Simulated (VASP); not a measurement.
# EuO: input slips in a relaxation and what they do, part 2 of 2

Aim: see how common mistakes in a VASP relaxation show up, on EuO. The starting structure is a measured crystal structure from the Crystallography Open Database. The first relaxation on each setting starts from this cell expanded by 3 % in volume.

VASP 6.6.1.

Results so far: reference 15.28 Å³ an atom.

### 5. Relaxation with too few electronic steps

Level of this step: PBEsol, spin-polarised from a ferromagnetic start; plane waves and PAW (Eu, O) (VASP).

A slip made on purpose: too few electronic steps. Against step 2 the input has NELM = 4 (also changed: NSW).

Contents of INCAR:

```
SYSTEM = EuO
PREC = Accurate
ENCUT = 520
EDIFF = 1E-06
NELM = 4
ISMEAR = 0
SIGMA = 0.05
LREAL = .FALSE.
ALGO = Normal
GGA = PS
NBANDS = 23
ISPIN = 2
MAGMOM = 7 0
LASPH = .TRUE.
LMAXMIX = 6
AMIX = 0.2
BMIX = 1E-04
AMIX_MAG = 0.8
BMIX_MAG = 1E-04
LORBIT = 11
LWAVE = .FALSE.
LCHARG = .FALSE.
KPAR = 4
IBRION = 2
NSW = 30
ISIF = 3
EDIFFG = -0.006
```

Contents of POSCAR:

```
EuO
1.0
    0.0000000000      2.5974165077      2.5974165077
    2.5974165077      0.0000000000      2.5974165077
    2.5974165077      2.5974165077      0.0000000000
Eu O
1 1
Direct
    0.0000000000      0.0000000000      0.0000000000
    0.5000000000      0.5000000000      0.5000000000
```

Contents of KPOINTS:

```
Automatic mesh
0
Gamma
12 12 12
0 0 0
```

The projector-augmented-wave data sets are Eu and O (PBE family, release 64).

On the command line:

```sh
mpirun -np 4 vasp_std
```

The log of the run:

```text
[... set-up lines as in an earlier step ...]
 entering main loop
       N       E                     dE             d eps       ncg     rms          rms(c)
[... 4 cycles as in an earlier step ...]
 -----------------------------------------------------------------------------
|                                                                             |
|           W    W    AA    RRRRR   N    N  II  N    N   GGGG   !!!           |
|           W    W   A  A   R    R  NN   N  II  NN   N  G    G  !!!           |
|           W    W  A    A  R    R  N N  N  II  N N  N  G       !!!           |
|           W WW W  AAAAAA  RRRRR   N  N N  II  N  N N  G  GGG   !            |
|           WW  WW  A    A  R   R   N   NN  II  N   NN  G    G                |
|           W    W  A    A  R    R  N    N  II  N    N   GGGG   !!!           |
|                                                                             |
|     The electronic self-consistency was not achieved in the given           |
|     number of steps (NELM). The forces and other quantities evaluated       |
[...]
old charge density:    22.99994 new   23.00085
    0.406E+05
 -----------------------------------------------------------------------------
|                                                                             |
|     EEEEEEE  RRRRRR   RRRRRR   OOOOOOO  RRRRRR      ###     ###     ###     |
|     E        R     R  R     R  O     O  R     R     ###     ###     ###     |
|     E        R     R  R     R  O     O  R     R     ###     ###     ###     |
|     EEEEE    RRRRRR   RRRRRR   O     O  RRRRRR       #       #       #      |
|     E        R   R    R   R    O     O  R   R                               |
|     E        R    R   R    R   O     O  R    R      ###     ###     ###     |
|     EEEEEEE  R     R  R     R  OOOOOOO  R     R     ###     ###     ###     |
|                                                                             |
|     ERROR FEXCF: supplied exchange-correlation table                        |
|      is too small, maximal index : 7237                                     |
|                                                                             |
|       ---->  I REFUSE TO CONTINUE WITH THIS SICK JOB ... BYE!!! <----       |
|                                                                             |
 -----------------------------------------------------------------------------

1
1
1
1
```

The job ended after 22 s (4 MPI ranks of Intel Xeon Platinum 8259CL at 2.50GHz (Skylake/Cascade Lake), shared host).

VASP stopped with this message: “ERROR FEXCF: supplied exchange-correlation table is too small, maximal index : 7237”.

### 6. Relaxation with a leftover external pressure of 100 kbar

A slip made on purpose: a leftover external pressure of 100 kbar. Against step 2 the input has PSTRESS = 100 (also changed: NELM).

Changes to INCAR since step 5:

```diff
@@ -4,3 +4,3 @@
 EDIFF = 1E-06
-NELM = 4
+NELM = 60
 ISMEAR = 0
@@ -24,4 +24,5 @@
 IBRION = 2
-NSW = 30
+NSW = 50
 ISIF = 3
 EDIFFG = -0.006
+PSTRESS = 100
```

POSCAR is that of step 5.

KPOINTS is that of step 5.

On the command line:

```sh
mpirun -np 4 vasp_std
```

The log of the run:

```text
[... set-up lines as in an earlier step ...]
 entering main loop
       N       E                     dE             d eps       ncg     rms          rms(c)
[... 18 cycles as in an earlier step ...]
   1 F= -.20425029E+02 E0= -.20424219E+02  d E =-.204250E+02  mag=     6.9751
[...]
N       E                     dE             d eps       ncg     rms          rms(c)
DAV:   1    -0.191869990615E+03   -0.16926E+03   -0.10688E+03 11625   0.411E+02    0.942E+04
DAV:   2     0.207102132705E+02    0.21258E+03   -0.18200E+03  7595   0.880E+02BRMIX: very serious problems
 the old and the new charge density differ
 old charge density:    22.99994 new   23.00027
BRMIX: very serious problems
 the old and the new charge density differ
BRMIX: very serious problems
 the old and the new charge density differ
 old charge density:    22.99994 new   23.00027
 old charge density:    22.99994 new   23.00027
BRMIX: very serious problems
 the old and the new charge density differ
 old charge density:    22.99994 new   23.00027
    0.262E+04
[...]
old charge density:    23.00001 new   22.99921
    0.486E+05
 -----------------------------------------------------------------------------
|                                                                             |
|     EEEEEEE  RRRRRR   RRRRRR   OOOOOOO  RRRRRR      ###     ###     ###     |
|     E        R     R  R     R  O     O  R     R     ###     ###     ###     |
|     E        R     R  R     R  O     O  R     R     ###     ###     ###     |
|     EEEEE    RRRRRR   RRRRRR   O     O  RRRRRR       #       #       #      |
|     E        R   R    R   R    O     O  R   R                               |
|     E        R    R   R    R   O     O  R    R      ###     ###     ###     |
|     EEEEEEE  R     R  R     R  OOOOOOO  R     R     ###     ###     ###     |
|                                                                             |
|     ERROR FEXCF: supplied exchange-correlation table                        |
|      is too small, maximal index : 16595                                    |
|                                                                             |
|       ---->  I REFUSE TO CONTINUE WITH THIS SICK JOB ... BYE!!! <----       |
|                                                                             |
 -----------------------------------------------------------------------------

1
1
1
1
```

The job ended after 3.5 min (4 MPI ranks).

VASP stopped with this message: “ERROR FEXCF: supplied exchange-correlation table is too small, maximal index : 16595”.

### 7. Relaxation with spin polarisation switched off

A slip made on purpose: spin polarisation switched off. Against step 2 the input has no ISPIN and no MAGMOM (also changed: NELM, NBANDS, LMAXMIX, AMIX, BMIX, AMIX_MAG and BMIX_MAG).

Contents of INCAR:

```
SYSTEM = EuO
PREC = Accurate
ENCUT = 520
EDIFF = 1E-06
NELM = 100
ISMEAR = 0
SIGMA = 0.05
LREAL = .FALSE.
ALGO = Normal
GGA = PS
NBANDS = 17
LASPH = .TRUE.
LORBIT = 11
LWAVE = .FALSE.
LCHARG = .FALSE.
KPAR = 4
IBRION = 2
NSW = 50
ISIF = 3
EDIFFG = -0.006
```

POSCAR is that of step 6.

KPOINTS is that of step 6.

On the command line:

```sh
mpirun -np 4 vasp_std
```

The log of the run:

```text
[... set-up lines as in an earlier step ...]
 entering main loop
       N       E                     dE             d eps       ncg     rms          rms(c)
DAV:   1     0.144628601688E+03    0.14463E+03   -0.90150E+03  3000   0.604E+03
DAV:   2     0.475091518439E+01   -0.13988E+03   -0.13221E+03  3342   0.362E+02
DAV:   3    -0.158307843283E+02   -0.20582E+02   -0.20119E+02  3820   0.159E+02
DAV:   4    -0.173349080409E+02   -0.15041E+01   -0.14245E+01  4701   0.342E+01
[...]
DAV:  98    -0.183908057798E+02   -0.38442E+00   -0.43883E+01  3448   0.402E+01    0.357E+00
DAV:  99    -0.180075430628E+02    0.38326E+00   -0.37115E+01  3577   0.349E+01    0.736E+00
DAV: 100    -0.183906061033E+02   -0.38306E+00   -0.43881E+01  3448   0.403E+01
 [... a notice as in an earlier step ...]

   1 F= -.18390606E+02 E0= -.18376383E+02  d E =-.183906E+02
[...]
N       E                     dE             d eps       ncg     rms          rms(c)
DAV:   1    -0.255789634587E+04   -0.25399E+04   -0.25982E+04  4560   0.198E+03    0.326E+05
[...]
|                    | |   |  _ \  | |  | |  / ____|   | |                    |
|                    | |   | |_) | | |  | | | |  __    | |                    |
|                    |_|   |  _ <  | |  | | | | |_ |   |_|                    |
|                     _    | |_) | | |__| | | |__| |    _                     |
|                    (_)   |____/   \____/   \_____|   (_)                    |
|                                                                             |
|                                                                             |
|     0 1.732e4                                                               |
|      0 1.732e4                                                              |
|      internal error in RAD_INT: RHOPS /= RHOAE                              |
|                                                                             |
|     If you are not a developer, you should not encounter this problem.      |
|     Please submit a bug report.                                             |
|                                                                             |
 -----------------------------------------------------------------------------

Abort(1) on node <host> (rank 1 in comm 0): application called MPI_Abort(MPI_COMM_WORLD, 1) - process 1
```

It took 2.2 min on 4 MPI ranks.

VASP stopped with this message: “internal error in RAD_INT: RHOPS /= RHOAE”.

### 8. Comparison

```tsv
run	ended	volume (Å³/atom)	pressure left (GPa)	core minutes
reference	converged	15.277	-0.06	26.3
too few ionic steps	not converged	-	-	8.2
an ionic step far too long	stopped by VASP	-	-	5.47
too few electronic steps	stopped by VASP	-	-	1.47
a leftover external pressure of 100 kbar	stopped by VASP	-	-	14.0
spin polarisation switched off	stopped by VASP	-	-	9.0
```

Core minutes are wall time times ranks, summed over the relaxations behind a row (those for a bulk modulus apart), on shared hosts.

### 9. Outcome

```
volume of the reference                           : 15.28 Å³/atom
run with too few ionic steps                      : not converged
run with an ionic step far too long               : stopped by VASP
run with too few electronic steps                 : stopped by VASP
run with a leftover external pressure of 100 kbar : stopped by VASP
run with spin polarisation switched off           : stopped by VASP
```

What this shows: VASP stopped by itself in the runs with an ionic step far too long, too few electronic steps, a leftover external pressure of 100 kbar and spin polarisation switched off. The run with too few ionic steps didn't converge. The reference was restarted once and the runs with a slip weren't, so their cells may not have settled fully. Further runs on this material are not shown.

[Lines on the potential files, build, host, timing and source positions are cut from VASP's logs without a mark.]

[Logs are printed without paths, hosts, clocks, repeated set-up lines and the standing remarks that a program may print on its own settings, such as how far it seeks lower states.]

[Hosts, paths, dates, database ids (printed as entryN), source tags and the programs' standing remarks are cut or masked in the printed files.]
